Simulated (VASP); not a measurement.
# YSe in VASP: further runs

YSe is run at these levels: r2SCAN; tasks: single point, relaxation of the atoms.

All numbers are computed with VASP 6.6.1; they aren't measurements. Logs are shortened: lines on timing, memory, paths and dates and some standing lists are left out, and cuts for length are marked.

### Step 1. The cell of the first run

The typed cell holds 2 atoms: a = 4.033 Å, b = 4.033 Å, c = 4.033 Å, α = 60.00°, β = 60.00°, γ = 60.00°.

### Step 2. Single point, r2SCAN

POSCAR reads:

```
YSe
1.0
    0.0000000000      2.8515000000      2.8515000000
    2.8515000000      0.0000000000      2.8515000000
    2.8515000000      2.8515000000      0.0000000000
Y Se
1 1
Direct
    0.5000208362      0.5000208362      0.4999791638
    0.0000000000      0.0000000000      0.0000000000
```

INCAR.step1 reads:

```
PREC = Accurate ; ENCUT = 550
ISMEAR = -1 ; SIGMA = 0.1
LREAL = False ; LASPH = True
NELM = 120 ; NBANDS = 16
GGA = PE ; ALGO = Normal
EDIFF = 1E-5 ; LWAVE = True
LCHARG = False ; GGA_COMPAT = False
```

INCAR.step2 reads:

```
PREC = Accurate ; ENCUT = 550
EDIFF = 1E-6 ; ISMEAR = -1
SIGMA = 0.1 ; LREAL = False
LASPH = True ; NELM = 120
ALGO = Normal ; ISIF = 2
LWAVE = False ; LCHARG = True
METAGGA = R2SCAN ; LMIXTAU = True
LELF = True ; LVHAR = True
NBANDS = 16 ; ISTART = 1
GGA_COMPAT = False
```

KPOINTS reads:

```
Automatic mesh
0
Gamma
  5 5 5
```

Potentials or basis: VASP PAW PBE potentials, release 64 (Y_sv, Se).

The run is started by

```console
$ cat potpaw_PBE.64/Y_sv/POTCAR potpaw_PBE.64/Se/POTCAR > POTCAR
$ cp INCAR.step1 INCAR
$ mpirun -np 1 vasp_std > vasp.out
$ cp INCAR.step2 INCAR
$ mpirun -np 1 vasp_std > vasp.out
```

OUTCAR:

```text
PREC = Accurate
   ENCUT = 550
   EDIFF = 1E-6
   ISMEAR = -1
   LREAL = False
   LASPH = True
   NELM = 120
   ISIF = 2
   METAGGA = R2SCAN
   ISTART = 1

 ion  position               nearest neighbor table
   1  0.500  0.500  0.500-   2 2.85   2 2.85   2 2.85   2 2.85   2 2.85   2 2.85
   2  0.000  0.000  0.000-   1 2.85   1 2.85   1 2.85   1 2.85   1 2.85   1 2.85

  LATTYP: Found a face centered cubic cell.
 ALAT       =     5.7030000000

  Lattice vectors:

 A1 = (   0.0000000000,   2.8515000000,   2.8515000000)
 A2 = (   2.8515000000,   0.0000000000,   2.8515000000)
 A3 = (   2.8515000000,   2.8515000000,   0.0000000000)

Analysis of symmetry for initial positions (statically):
=====================================================================
 Subroutine PRICEL returns:
 Original cell was already a primitive cell.

 Routine SETGRP: Setting up the symmetry group for a
 face centered cubic supercell.

 Subroutine GETGRP returns: Found  8 space group operations
 (whereof  8 operations were pure point group operations)
 out of a pool of 48 trial point group operations.

The static configuration has the point symmetry C_4v.

Analysis of symmetry for dynamics (positions and initial velocities):
=====================================================================
 Subroutine PRICEL returns:
 Original cell was already a primitive cell.

 Routine SETGRP: Setting up the symmetry group for a
 face centered cubic supercell.

 Subroutine GETGRP returns: Found  8 space group operations
 (whereof  8 operations were pure point group operations)
 out of a pool of 48 trial point group operations.

The dynamic configuration has the point symmetry C_4v.

 Subroutine INISYM returns: Found  8 space group operations
 (whereof  8 operations are pure point group operations),
 and found     1 'primitive' translations

----------------------------------------------------------------------------------------

                                     Primitive cell

  volume of cell :      46.3714

  direct lattice vectors                    reciprocal lattice vectors
     0.000000000  2.851500000  2.851500000    -0.175346309  0.175346309  0.175346309
     2.851500000  0.000000000  2.851500000     0.175346309 -0.175346309  0.175346309
     2.851500000  2.851500000  0.000000000     0.175346309  0.175346309 -0.175346309

  length of vectors
     4.032629973  4.032629973  4.032629973     0.303708716  0.303708716  0.303708716

  position of ions in fractional coordinates (direct lattice)
     0.500020836  0.500020836  0.499979164
     0.000000000  0.000000000  0.000000000

  ion indices of the primitive-cell ions
   primitive index   ion index
                 1           1
                 2           2

----------------------------------------------------------------------------------------

 KPOINTS: Automatic mesh

Automatic generation of k-mesh.
 Grid dimensions read from file:
 generate k-points for:    5    5    5

 Generating k-lattice:

  Cartesian coordinates                     Fractional coordinates (reciprocal lattice)
    -0.035069262  0.035069262  0.035069262     0.200000000  0.000000000  0.000000000
     0.035069262 -0.035069262  0.035069262     0.000000000  0.200000000  0.000000000
     0.035069262  0.035069262 -0.035069262     0.000000000  0.000000000  0.200000000

  Length of vectors
     0.060741743  0.060741743  0.060741743

  Shift w.r.t. Gamma in fractional coordinates (k-lattice)
     0.000000000  0.000000000  0.000000000

 Subroutine IBZKPT returns following result:
 ===========================================

 Found     18 irreducible k-points:

 Following reciprocal coordinates:
            Coordinates               Weight
  0.000000  0.000000  0.000000      1.000000
  0.200000  0.000000  0.000000      8.000000
  0.400000  0.000000  0.000000      8.000000
  0.200000  0.200000  0.000000      2.000000
  0.000000  0.200000  0.200000      4.000000
  0.400000  0.200000  0.000000      8.000000
[... 10 lines left out ...]
  0.200000 -0.400000  0.400000      8.000000
  0.400000  0.200000 -0.400000      8.000000
   k-points           NKPTS =     18   k-points in BZ     NKDIM =     18   number of bands    NBANDS=     16
   number of dos      NEDOS =    301   number of ions     NIONS =      2
   total plane-waves  NPLWV =  32768
   dimension x,y,z NGX =    32 NGY =   32 NGZ =   32
   dimension x,y,z NGXF=    64 NGYF=   64 NGZF=   64
   ions per type =               1   1
   NGX,Y,Z   is equivalent  to a cutoff of  13.19, 13.19, 13.19 a.u.
   NGXF,Y,Z  is equivalent  to a cutoff of  26.38, 26.38, 26.38 a.u.
 SYSTEM =  unknown system
   PREC   = accura    normal or accurate (medium, high low for compatibility)
   ISTART =      1    job   : 0-new  1-cont  2-samecut
   ICHARG =      0    charge: 1-file 2-atom 10-const
   ISPIN  =      1    spin polarized calculation?
   LNONCOLLINEAR =      F non collinear calculations
   LSORBIT =      F    spin-orbit coupling
   LASPH  =      T    aspherical Exc in radial PAW
   ENCUT  =  550.0 eV  40.42 Ry    6.36 a.u.   7.71  7.71  7.71*2*pi/ulx,y,z
   NELM   =    120;   NELMIN=  2; NELMDL=  0     # of ELM steps
   EDIFF  = 0.1E-05   stopping-criterion for ELM
   LREAL  =      F    real-space projection
   EDIFFG = 0.1E-04   stopping-criterion for IOM
   NSW    =      0    number of steps for IOM
   IBRION =     -1    ionic relax: 0-MD 1-quasi-New 2-CG
   NFREE  =      0    steps in history (QN), initial steepest desc. (CG)
   ISIF   =      2    stress and relaxation
   ISYM   =      2    0-nonsym 1-usesym 2-fastsym
   POTIM  = 0.5000    time-step for ionic-motion
   TEBEG  =    0.0;   TEEND  =   0.0 temperature during run
   PSTRESS=    0.0 pullay stress
   NELECT =      17.0000    total number of electrons
   NUPDOWN=      -1.0000    fix difference up-down
   EMIN   =  10.00;   EMAX   =-10.00  energy-range for DOS
   EFERMI =   0.00;   METHOD = LEGACY
   ISMEAR =    -1;   SIGMA  =   0.10  broadening in eV -4-tet -1-fermi 0-gaus
   EFERMI_NEDOS =   21; number of points for ismear=-14 and -15
   IALGO  =     38    algorithm
   IMIX   =      4    mixing-type and parameters
     AMIX     =   0.40;   BMIX     =  1.00
     AMIX_MAG =   1.60;   BMIX_MAG =  1.00
  volume/ion in A,a.u.               =      23.19       156.46
  Fermi-wavevector in a.u.,A,eV,Ry     =   1.171677  2.214148 18.678433  1.372826
  Thomas-Fermi vector in A             =   2.308117
   LORBIT       =      0    0 simple, 1 ext, 2 COOP (PROOUT), +10 PAW based schemes
   METAGGA = R2SCAN    functional components
   LHFCALC =     F    Hartree Fock is set to
   AEXX    =    0.0000 exact exchange contribution
   IVDW    =     0    specifies the selected vdW correction
   LEPSILON=     F    determine dielectric tensor
   LRPA    =     F    only Hartree local field effects (RPA)
 non-spin polarized calculation
  energy-cutoff  :      550.00
  volume of cell :       46.37
 maximum number of plane-waves:      1369
   NGX = 15   NGY = 15   NGZ = 15

 number of electron      16.9999999 magnetization

 Free energy of the ion-electron system (eV)
  ---------------------------------------------------
  ext. energy  EPLUGINS =         0.00000000
  ---------------------------------------------------
  free energy    TOTEN  =       -38.64884654 eV

  energy without entropy =      -38.61165843  energy(sigma->0) =      -38.63025249

 E-fermi :   6.4272     XC(G=0): -10.7897

 val. band max:        6.1558382254   @ k =   0.0000   0.0000   0.0000
 cond. band min:       6.4848929666   @ k =  -0.4000   0.4000   0.2000
 fundamental gap:      0.3290547413
 Fermi energy:         6.4271693363

 k-point     1 :       0.0000    0.0000    0.0000
  band No.  band energies     occupation
      1     -38.9822      2.00000
      2     -18.2946      2.00000
      3     -18.2946      2.00000
      4     -18.2946      2.00000
      5      -9.7301      2.00000
      6       2.8715      2.00000
[... 8 lines left out ...]
     15      12.9191      0.00000
     16      18.6670      0.00000

 k-point     2 :       0.2000    0.0000    0.0000
  band No.  band energies     occupation
      1     -38.9758      2.00000
      2     -18.4081      2.00000
      3     -18.3007      2.00000
      4     -18.3007      2.00000
      5      -9.3654      2.00000
      6       1.1096      2.00000
[... 8 lines left out ...]
     15      14.0732      0.00000
     16      16.3740      0.00000

 k-point     3 :       0.4000    0.0000    0.0000
  band No.  band energies     occupation
      1     -38.9655      2.00000
      2     -18.5815      2.00000
      3     -18.3106      2.00000
      4     -18.3106      2.00000
      5      -8.7122      2.00000
      6      -0.7372      2.00000
[... 8 lines left out ...]
     15      13.2910      0.00000
     16      13.2910      0.00000

 k-point     4 :       0.2000    0.2000    0.0000
  band No.  band energies     occupation
      1     -38.9737      2.00000
      2     -18.3926      2.00000
      3     -18.3245      2.00000
      4     -18.3245      2.00000
      5      -9.3297      2.00000
      6       0.6485      2.00000
[... 8 lines left out ...]
     15      14.7858      0.00000
     16      15.5034      0.00000
[... 210 lines left out ...]
 k-point    16 :      -0.4000    0.4000    0.2000
  band No.  band energies     occupation
      1     -38.9592      2.00000
      2     -18.4942      2.00000
      3     -18.4168      2.00000
      4     -18.3665      2.00000
      5      -8.8609      2.00000
      6       0.1293      2.00000
[... 8 lines left out ...]
     15      13.6024      0.00000
     16      14.3856      0.00000

 k-point    17 :       0.2000   -0.4000    0.4000
  band No.  band energies     occupation
      1     -38.9592      2.00000
      2     -18.4942      2.00000
      3     -18.4168      2.00000
      4     -18.3665      2.00000
      5      -8.8609      2.00000
      6       0.1293      2.00000
[... 8 lines left out ...]
     15      13.6024      0.00000
     16      14.3856      0.00000

 k-point    18 :       0.4000    0.2000   -0.4000
  band No.  band energies     occupation
      1     -38.9592      2.00000
      2     -18.4942      2.00000
      3     -18.4168      2.00000
      4     -18.3665      2.00000
      5      -8.8609      2.00000
      6       0.1293      2.00000
[... 8 lines left out ...]
     15      13.6024      0.00000
     16      14.3856      0.00000

------------------------ aborting loop because EDIFF is reached ----------------------------------------

  FORCE on cell =-STRESS in cart. coord.  units (eV):
  Direction    XX          YY          ZZ          XY          YZ          ZX
  --------------------------------------------------------------------------------------
  -------------------------------------------------------------------------------------
  Total        0.7800164      0.7800164      0.7799236      0.0000000      0.0000000      0.0000000
  in kB       26.9503373     26.9503373     26.9471299      0.0000000      0.0000000      0.0000000
  external PRESSURE =      26.9492682 kB  Pullay stress =       0.0000000 kB

 VOLUME and BASIS-vectors are now :
 -----------------------------------------------------------------------------
  energy-cutoff  :      550.00
  volume of cell :       46.37
      direct lattice vectors                 reciprocal lattice vectors
     0.000000000  2.851500000  2.851500000    -0.175346309  0.175346309  0.175346309
     2.851500000  0.000000000  2.851500000     0.175346309 -0.175346309  0.175346309
     2.851500000  2.851500000  0.000000000     0.175346309  0.175346309 -0.175346309

 POSITION                                       TOTAL-FORCE (eV/Angst)
 -----------------------------------------------------------------------------------
      2.85150      2.85150      2.85162         0.000000      0.000000     -0.000895
      0.00000      0.00000      0.00000         0.000000      0.000000      0.000895
 -----------------------------------------------------------------------------------
    total drift:                                0.000000      0.000000      0.000002

  FREE ENERGIE OF THE ION-ELECTRON SYSTEM (eV)
  ---------------------------------------------------
  free  energy   TOTEN  =       -38.6488465386 eV

  energy  without entropy=      -38.6116584345  energy(sigma->0) =      -38.63025249
```

It took 2.3 min on 1 thread of Intel Xeon 8481C, shared host; peak memory 0.21 GiB.

Results:

```
Free energy            : -38.6488 eV
Pressure               : 2.7 GPa
Band gap on the k mesh : zero (an odd number of electrons rules out a gap without spin polarisation)
```

Caveat: the k points lie up to 0.38 Å⁻¹ apart, too coarse for converged energies and pressures of a metal; the PAW data sets were made with another functional, which shifts forces and pressure a little; an odd number of electrons without spin polarisation forces a metal; a magnetic or distorted state may lie lower.

### Step 3. Relaxation of the atoms, r2SCAN

POSCAR reads:

```
YSe
1.0
    0.0000000000      2.8515000000      2.8515000000
    2.8515000000      0.0000000000      2.8515000000
    2.8515000000      2.8515000000      0.0000000000
Y Se
1 1
Selective dynamics
Direct
    0.5087670000      0.5087670000      0.4912330000  T T T
    0.0000000000      0.0000000000      0.0000000000  F F F
```

INCAR.step1 reads:

```
SYSTEM = YSe
PREC     = Accurate       ! precision mode
ENCUT    = 500            ! plane-wave cutoff, eV
ISMEAR   = -1             ! smearing method
SIGMA    = 0.1            ! smearing width, eV
LREAL    = .False.        ! projectors in reciprocal space
LASPH    = .True.         ! aspherical terms in the spheres
NELM     = 120            ! most SCF steps
GGA      = PE             ! functional
ALGO     = Normal         ! electronic algorithm
EDIFF    = 1E-5           ! SCF threshold, eV
LWAVE    = .True.         ! write WAVECAR
LCHARG   = .False.        ! write CHGCAR
GGA_COMPAT= .False.      
IBRION   = 2              ! ionic algorithm
EDIFFG   = -0.01          ! ionic threshold
NELMIN   = 4            
NSW      = 100            ! ionic steps
```

INCAR.step2 reads:

```
SYSTEM = YSe
PREC     = Accurate       ! precision mode
ENCUT    = 500            ! plane-wave cutoff, eV
EDIFF    = 1E-7           ! SCF threshold, eV
ISMEAR   = -1             ! smearing method
SIGMA    = 0.1            ! smearing width, eV
LREAL    = .False.        ! projectors in reciprocal space
LASPH    = .True.         ! aspherical terms in the spheres
NELM     = 120            ! most SCF steps
ALGO     = Normal         ! electronic algorithm
ISIF     = 2              ! what is computed and relaxed
LWAVE    = .False.        ! write WAVECAR
LCHARG   = .False.        ! write CHGCAR
METAGGA  = R2SCAN         ! meta-GGA
LMIXTAU  = .True.       
IBRION   = 2              ! ionic algorithm
NSW      = 80             ! ionic steps
EDIFFG   = -0.05          ! ionic threshold
ISTART   = 1            
GGA_COMPAT= .False.      
NELMIN   = 4
```

KPOINTS reads:

```
regular mesh
0
Gamma
  5 5 5
  0 0 0
```

Potentials or basis: VASP PAW PBE potentials, release 64 (Y_sv, Se).

The run is started by

```console
$ cat potpaw_PBE.64/Y_sv/POTCAR potpaw_PBE.64/Se/POTCAR > POTCAR
$ cp INCAR.step1 INCAR
$ mpirun -np 1 vasp_std > vasp.out
$ cp INCAR.step2 INCAR
$ mpirun -np 1 vasp_std > vasp.out
```

Wall time 5.6 min (1 thread of Intel Xeon 8481C, shared host); peak memory 0.19 GiB.

Results (log left out):

* Free energy: -38.6481 eV
* Energy gained by relaxing: 4.7 meV/atom
* Ionic steps: 3
* Pressure after relaxing: 2.7 GPa
* Band gap on the k mesh: zero (an odd number of electrons rules out a gap without spin polarisation)

Step by step:
| step | energy change (eV) | largest force on free atoms (eV/Å) | pressure (GPa) |
| --- | --- | --- | --- |
| 1 | 0.0000 | 0.3768 | 2.79 |
| 2 | -0.0056 | 0.2395 | 2.73 |
| 3 | -0.0094 | 0.0007 | 2.69 |

Final structure:
```xyz
2
Lattice="0.0000 2.8515 2.8515 2.8515 0.0000 2.8515 2.8515 2.8515 0.0000" Properties=species:S:1:pos:R:3 pbc="T T T"
Y     2.8515    2.8515    2.8516
Se    0.0000    0.0000    0.0000
```

Levels at points of the mesh, in eV from the Fermi level:
| k point | band 5 | band 6 | band 7 | band 8 | band 9 | band 10 | band 11 | band 12 |
| --- | --- | --- | --- | --- | --- | --- | --- | --- |
| (0.00, 0.00, 0.00) | -16.16 | -3.56 | -3.56 | -3.56 | -0.27 | -0.27 | -0.27 | 0.55 |

Caveat: the k points lie up to 0.38 Å⁻¹ apart, too coarse for converged energies and pressures of a metal; the PAW data sets were made with another functional, which shifts forces and pressure a little; an odd number of electrons without spin polarisation forces a metal; a magnetic or distorted state may lie lower.

The gap in the log of VASP goes by the Fermi energy; the results here count the filled bands.